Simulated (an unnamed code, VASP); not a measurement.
# LaS (Fm-3m) in two plane-wave programs

Wanted: the spread between two codes on one cell, functional and k mesh. The cell is taken from a series of runs on this material, whose earlier steps may have relaxed, scaled, displaced or heated it; both programs get it as it stands.

Program: the unnamed code. Level of theory: plane waves, with VASP 6.6.1 beside it; HSE06. Results are calculated unless marked as measured.

## 1. Set-up

Symmetry: Fm-3m, No. 225, cubic system. Conventional cell: a = 5.805 Å, b = 5.805 Å, c = 5.805 Å, α = 90.00°, β = 90.00°, γ = 90.00°. La has 6 S at 2.90 Å nearest. Nearest to S lie 6 La at 2.90 Å. Farther neighbours and most contacts between anions are not listed.

## 2. The unnamed code: single point, HSE06

The unnamed code runs on its PAW soft_1 files.

With cell and atoms fixed, the geometry can't cause a difference; cores, projectors, grids and the points listed under the comparison can.

The input, input.yaml:

```yaml
crystal:
  lattice:
    - [0.0, 2.9027216093, 2.9027216093]
    - [2.9027216093, 0.0, 2.9027216093]
    - [2.9027216093, 2.9027216093, 0.0]
  atoms:
    - { symbol: La, position: [0.0, 0.0, 0.0] }
    - { symbol: S, position: [0.5, 0.5, 0.5] }
basis:
  ecutwfc: 420
  xc_grid: 2
hamiltonian:
  xc: hse06
  pseudopotentials: { kind: paw, paw: { folder: soft_1 } }
kpoints:
  mp_grid: { grid: [7, 7, 7] }
scf:
  occupations: { method: fermi_dirac, width: 0.05 }
  max_iter: 150
output:
  forces: true
  stress: true
checkpoint:
  write: "../hse06.run"
  compress: false
  write_wavefunctions: false
  write_every: 100000
```

Launch:

```
> dft run input.yaml --threads 4 --pin off --max-ram 15073MiB --backend cpu --events-out ev --progress --plain --runs-dir out
```

Numbers of over 12 decimals in the logs are rounded to 6 here.

What it wrote:

```text
Warning: output.stress: scf.convergence.dr2_threshold = 1e-7 eV (the SCF's general default) is looser than the 2e-10 eV advised for a printed stress (1e-10 eV for each atom of the cell: 2). What an SCF threshold leaves in a stress goes as its square root, and in the free energy as the threshold itself, and one threshold admits the most on a small cell: [figures from the program's tests cut] Set scf.convergence.dr2_threshold to 2e-10 eV or tighter. The threshold is an SCF's pass mark: one that does not reach it within its budget of iterations ends unconverged, or closes short of it on a stop that the run arms, and scf.convergence.dr2_threshold's page says what that costs each kind of run
Warning: output.stress: scf.exx.energy_threshold = 1e-6 eV is looser than the 2e-8 eV advised for a stress under a hybrid functional (1e-8 eV for each atom of the cell: 2). Every SCF of the exchange loop can meet its threshold on dr2 while the loop round them stops early: no threshold on dr2 bounds what that leaves in the stress. Set scf.exx.energy_threshold to 2e-8 eV or tighter. The threshold is the loop's pass mark: a loop that does not reach it within its budget of cycles ends unconverged, and scf.exx.energy_threshold's page has the law
Engine: dft, aarch64-unknown-linux-gnu
Pseudopotentials: kind: paw
Pseudopotential: La, paw, valence charge 11, recommended cutoff 420 eV (normal), soft_1/La.paw
Pseudopotential: S, paw, valence charge 6, recommended cutoff 420 eV (normal), soft_1/S.paw
Functional definition: HSE06
  parameter a = 0.25
  parameter omega = 0.11/bohr
  exchange = pbe_x - a*pbe_x_sr(omega) + a*exact_x_sr(omega)
  correlation = pbe_c
Crystal: 2 atoms, lattice volume = 48.915 Å³
Basis set: ecut = 420 eV, 941 PW (Γ), exchange–correlation on 60×60×60 points (8 copies of the dense FFT grid, shifted against one another)
Bands: 13, of which v1, the nominal top of the filled ones, is band 9 counted from 1 (8 counted from 0)
Symmetry: 48 space group operations
Space group: Fm-3m (ITA 225), of the structure as read, at distance tolerance 3.7e-5 Å
k-points: 20 of 343
Non-local potential: La, projectors of the file, l = 0: 3, l = 1: 2, l = 2: 2, l = 3: 3
Non-local potential: S, projectors of the file, l = 0: 2, l = 1: 2, l = 2: 1
PAW form: soft (Blöchl's): semilocal exchange-correlation on the pseudo side does not see the compensation charge
PAW frozen core: La, regenerated for the run's functional, and the local potential with it (the file was generated under x = pbe(κ = 0.804, μ = 0.219515), c = pbe(β = 0.066725))
PAW frozen core: S, regenerated for the run's functional, and the local potential with it (the file was generated under x = pbe(κ = 0.804, μ = 0.219515), c = pbe(β = 0.066725))
PAW one-centre angular grid: La, 590 points (default); XC on 64 Gauss nodes
PAW one-centre angular grid: S, 110 points (default); XC on 64 Gauss nodes
Initial density: superposition of atomic densities (chi_scale 0.1, normalization cell, long waves kept (reshape's long-wave potential 0.00 eV rms))
Initial wavefunctions: pseudopotential atomic-orbital guess
Functional: x = pbe(κ = 0.804, μ = 0.219515), c = pbe(β = 0.066725), warm-up for x = pbe(κ = 0.804, μ = 0.219515) + 0.25 (exact − pbe) at short range (hse, ω = 0.207870 Å⁻¹), c = pbe(β = 0.066725); HSE06 as pw.x's `hse` composes it (authors' and Libxc's form: `xc: wpbeh`)
SCF iter   1: F=—  HF=-7156.644022 eV  |F-HF|=—  |Δ(HF+E_count)|=         —  Δρ=2.39e-2  dr2=4.44e-1  ethr=1.00e-1  ⟨swp⟩=3.1  Hψ=734  notcnv=0
preconditioner: auto → Kerker (q_TF=auto, 2.288 Å⁻¹)  [metal: Δε(μ)=0.057 eV  Ē_g=11.365 eV  σ=0.050 eV  W_gap=0.28  n_scr=14 (ndim 8)  ℏωp=20.6 eV  f_vac=0.000  D(μ)=1.64/eV (n_scr^D=14)]
SCF iter   2: F=—  HF=-7156.691240 eV  |F-HF|=—  |Δ(HF+E_count)|=   4.72e-2  Δρ=1.35e-2  dr2=9.56e-2  ethr=2.61e-3  ⟨swp⟩=6.5  Hψ=1047  notcnv=0
SCF iter   3: F=—  HF=-7156.680125 eV  |F-HF|=—  |Δ(HF+E_count)|=   1.11e-2  Δρ=4.13e-3  dr2=1.06e-2  ethr=5.62e-4  ⟨swp⟩=6.2  Hψ=840  notcnv=0  defer=4
SCF iter   4: F=—  HF=-7156.679619 eV  |F-HF|=—  |Δ(HF+E_count)|=   5.06e-4  Δρ=1.50e-3  dr2=1.62e-3  ethr=6.25e-5  ⟨swp⟩=4.7  Hψ=685  notcnv=0  defer=13
iter 5 solved again at ethr=3.56e-7 eV; its pass at ethr=9.52e-6 eV (dr2=6.06e-5 eV) is discarded
SCF iter   5: F=—  HF=-7156.679909 eV  |F-HF|=—  |Δ(HF+E_count)|=   2.90e-4  Δρ=3.69e-4  dr2=6.62e-5  ethr=3.56e-7  ⟨swp⟩=5.3  Hψ=1441  notcnv=0  defer=2
SCF iter   6: F=—  HF=-7156.679936 eV  |F-HF|=—  |Δ(HF+E_count)|=   2.68e-5  Δρ=8.20e-5  dr2=2.31e-6  ethr=3.56e-7  ⟨swp⟩=4.0  Hψ=548  notcnv=0  defer=4
SCF iter   7: F=—  HF=-7156.679939 eV  |F-HF|=—  |Δ(HF+E_count)|=   2.89e-6  Δρ=4.43e-5  dr2=1.50e-6  ethr=1.36e-8  ⟨swp⟩=6.0  Hψ=830  notcnv=0
SCF iter   8: F=—  HF=-7156.679939 eV  |F-HF|=—  |Δ(HF+E_count)|=   3.82e-7  Δρ=1.33e-5  dr2=8.59e-8  ethr=8.81e-9  ⟨swp⟩=4.8  Hψ=630  notcnv=0  defer=1
SCF iter   9: F=—  HF=-7156.679939 eV  |F-HF|=—  |Δ(HF+E_count)|=   9.22e-9  Δρ=2.62e-6  dr2=2.30e-9  ethr=5.05e-10  ⟨swp⟩=5.4  Hψ=678  notcnv=0  defer=1
[...]
SCF 1 converged in 10 iterations: F = -7156.679939 eV  dr2 = 5.04e-11
  greatest PAW one-centre occupation: 0.970 electrons in one spin orbital (limit 2), on the La atom at site 0 (counted from 0), in its partial waves of l = 0
Initial density: handed on by an earlier stage of this run
Initial wavefunctions: those handed on with the density
Functional: x = pbe(κ = 0.804, μ = 0.219515) + 0.25 (exact − pbe) at short range (hse, ω = 0.207870 Å⁻¹), c = pbe(β = 0.066725); HSE06 as pw.x's `hse` composes it (authors' and Libxc's form: `xc: wpbeh`)
Exchange kernel: α = 0.2500, screened, ω = 0.2079 Å⁻¹, Wigner–Seitz truncation, v(0) = 1046.9190 eV·Å³, q-mesh 7×7×7, nearest image of the exchange supercell L = 28.74 Å, pair-density grid 15×15×15, without the augmentation charges, whose exchange is taken in its separable form by FFT convolution over the k-point mesh (sized by the pseudopotential files, 24×24×24 at the most), smooth part of the exact exchange by density-matrix convolution
Frozen-core exchange: fock
[...]
SCF iter   1: F=—  HF=-7161.918107 eV  |F-HF|=—  |Δ(HF+E_count)|=         —  Δρ=7.76e-3  dr2=5.34e-2  ethr=6.20e-5  ⟨swp⟩=12.2  Hψ=1967  notcnv=0
eigensolver tolerance schedule calibrated: the retry pair's looser diagonalisation under-reported the residual by θ = 0.78 (0.24/decade); ethr = c·dr2/N_el runs at the constant in force after the calibration composes with the one it found (an armed cap, an earlier calibration), c = 1.7e-2
preconditioner: auto → Kerker (q_TF=auto, 2.288 Å⁻¹)  [metal: Δε(μ)=0.007 eV  Ē_g=14.606 eV  σ=0.050 eV  W_gap=0.04  n_scr=14 (ndim 8)  ℏωp=20.6 eV  f_vac=0.000  D(μ)=1.42/eV (n_scr^D=14)]
SCF iter   2: F=—  HF=-7161.900873 eV  |F-HF|=—  |Δ(HF+E_count)|=   1.72e-2  Δρ=4.24e-3  dr2=2.02e-2  ethr=4.80e-5  ⟨swp⟩=6.0  Hψ=992  notcnv=0  defer=11
SCF iter   3: F=—  HF=-7161.893496 eV  |F-HF|=—  |Δ(HF+E_count)|=   7.38e-3  Δρ=8.13e-4  dr2=8.78e-4  ethr=1.51e-5  ⟨swp⟩=7.5  Hψ=1167  notcnv=0  defer=28
SCF iter   4: F=—  HF=-7161.906107 eV  |F-HF|=—  |Δ(HF+E_count)|=   1.26e-2  Δρ=7.14e-4  dr2=5.00e-4  ethr=3.58e-7  ⟨swp⟩=8.8  Hψ=1407  notcnv=0  defer=9
SCF iter   5: F=-7161.905902 eV  HF=-7161.905903 eV  |F-HF|=7.77e-7  |Δ(HF+E_count)|=   2.04e-4  Δρ=1.03e-4  dr2=6.67e-6  ethr=3.58e-7  ⟨swp⟩=5.2  Hψ=939  notcnv=0
SCF 2 stopped early in 5 iterations: F = -7161.905902 eV  dr2 = 6.67e-6
  greatest PAW one-centre occupation: 0.975 electrons in one spin orbital (limit 2), on the La atom at site 0 (counted from 0), in its partial waves of l = 0
hybrid outer 1: dexx = +1.355e-2 eV, tail = 9.51e-5 eV
Exchange kernel: α = 0.2500, screened, ω = 0.2079 Å⁻¹, Wigner–Seitz truncation, v(0) = 1046.9190 eV·Å³, q-mesh 7×7×7, nearest image of the exchange supercell L = 28.74 Å, pair-density grid 15×15×15, without the augmentation charges, whose exchange is taken in its separable form by FFT convolution over the k-point mesh (sized by the pseudopotential files, 24×24×24 at the most), smooth part of the exact exchange by density-matrix convolution
Frozen-core exchange: fock
SCF iter   1: F=—  HF=-7161.905320 eV  |F-HF|=—  |Δ(HF+E_count)|=         —  Δρ=4.52e-5  dr2=1.05e-6  ethr=2.80e-6  ⟨swp⟩=8.7  Hψ=983  notcnv=0
preconditioner: auto → Kerker (q_TF=auto, 2.288 Å⁻¹)  [metal: Δε(μ)=0.004 eV  Ē_g=14.333 eV  σ=0.050 eV  W_gap=0.02  n_scr=14 (ndim 8)  ℏωp=20.6 eV  f_vac=0.000  D(μ)=1.46/eV (n_scr^D=14)]
SCF iter   2: F=—  HF=-7161.905323 eV  |F-HF|=—  |Δ(HF+E_count)|=   3.27e-6  Δρ=2.58e-5  dr2=1.40e-7  ethr=5.30e-9  ⟨swp⟩=7.9  Hψ=1197  notcnv=0  defer=31
SCF iter   3: F=—  HF=-7161.905323 eV  |F-HF|=—  |Δ(HF+E_count)|=   1.23e-8  Δρ=1.41e-5  dr2=5.38e-8  ethr=7.36e-10  ⟨swp⟩=3.9  Hψ=621  notcnv=0  defer=46
SCF iter   4: F=—  HF=-7161.905323 eV  |F-HF|=—  |Δ(HF+E_count)|=   5.42e-9  Δρ=1.09e-6  dr2=2.19e-8  ethr=2.30e-10  ⟨swp⟩=4.0  Hψ=621  notcnv=0  defer=39
SCF iter   5: F=-7161.905324 eV  HF=-7161.905324 eV  |F-HF|=9.46e-10  |Δ(HF+E_count)|=   1.94e-7  Δρ=1.61e-6  dr2=1.69e-9  ethr=4.44e-12  ⟨swp⟩=8.6  Hψ=1538  notcnv=0  defer=57
SCF 3 converged in 5 iterations: F = -7161.905324 eV  dr2 = 1.69e-9
  Residual-converged pass: ⟨swp⟩=2.7  Hψ=446  notcnv=0  max |occ|·‖R‖ = 2.4e-6 eV (tolerance 2.4e-6 eV)  dr2=1.69e-9  dr2_onsite=1.14e-10  max |Δocc| = 5.9e-12
hybrid outer 2: dexx = +2.351e-6 eV, tail = 1.04e-8 eV, Δε = 3.71e-3 eV (about 6.60e-5 eV left of the loop's levels)
hybrid SCF converged: 2 outer / 10 inner (+10 warm-up), last move |dexx| = 2.35e-6 eV, tail = 1.04e-8 eV
Stability not checked: this state was not tested for a lower state beside it, because the functional holds exact exchange (a hybrid, or Hartree-Fock), whose exchange loop this test does not read (fock_operator; see scf.lower_state_search)
Free energy (F): -7161.905324 eV
Frozen-core exchange: fock
Harris-Foulkes:  -7161.905324 eV  (|F-HF|=9.46e-10)
Internal energy: -7161.893947 eV  (E = F + TS)
E sigma→0 (E₀):  -7161.899636 eV
Entropy (-TS):   -0.011376 eV (-5.688 meV/atom)
Fermi energy:    12.406700 eV
--- Per-component energies (eV) ---
  E_band       = -39.507238
  E_kinetic    = 294.707635
  E_local      = -363.236750  (includes V_loc(G=0)·N_el)
  E_nonlocal   = 119.546846
  E_hartree    = 122.021886
  E_xc         = -189.116975
  E_vxc        = -185.693551  (∫ρ·V_xc dr)
  E_exx        = -33.402950  (= α·E_x^exact, valence–valence)
  E_paw        = -6041.043216  (= ΣΔE_a)
  E_vpaw       = -82.069441  (= ΣTr[D̂ρ^β])
  E_aug_tail   = -0.000001  (compensation charges beyond the density's cutoff)
  E_ewald      = -1071.108078
  E_core_change = -0.262346  (= ΣΔE_core)
  E_smearing   = -0.011376  (= −TS)
  E_closure    = 0.000000  (closes the sum)
  Σ components = -7161.905324   (vs F -7161.905324, Δ=0.00e0)
--- Forces (eV/Å), atoms counted from 1 ---
  atom   1  La    -0.00000000     0.00000000     0.00000000
  atom   2  S      0.00000000    -0.00000000    -0.00000000
  max |Σ_I F_I| component: 4.08e-30 eV/Å
--- Stress (GPa, compression-positive) ---
        2.552864      -0.000000      -0.000000
        0.000000       2.552864       0.000000
        0.000000      -0.000000       2.552864
  P = ⅓ Tr σ = 2.5529 GPa (25.529 kbar)
--- Band table (eV; the first three rows and the last of 20) ---
  k-point 0: bands = [... 5 lower, 8.1632, 8.1632, 8.1632, 12.4044, 12.4044, 12.4044, 13.5664]
  k-point 1: bands = [... 5 lower, 7.4506, 7.7194, 7.7194, 12.4090, 12.7756, 12.7756, 14.3016]
  k-point 2: bands = [... 5 lower, 6.2169, 6.9677, 6.9677, 12.8243, 13.7580, 13.7580, 15.5112]
  k-point 19: bands = [... 5 lower, 6.4510, 7.3558, 7.5329, 12.4728, 13.5946, 15.6540, 15.6564]
  guard bands above this table: 1 of the run's 13 bands, where the rule asks 2: the bands that hold charge and the lowest empty level above them stay in the table. The solve was not asked for them (output.publish_guard_bands: true or output.eigenvalues: true publishes all)
```

The job ended after 18 s (4 threads of Arm Neoverse V2, shared host; peak memory 1.9 GiB).

The run ends at a pressure of 2.55 GPa.

(Part 1 of 2 ends here.)

[Lines on the potential files, build, host, timing and source positions are cut from VASP's logs without a mark.]

[Logs are printed without paths, hosts, clocks, repeated set-up lines and the standing remarks that a program may print on its own settings, such as how far it seeks lower states.]

[Hosts, paths, dates, database ids (printed as entryN), source tags and the programs' standing remarks are cut or masked in the printed files.]

[VASP runs that did not converge can be left out without a line of their own.]
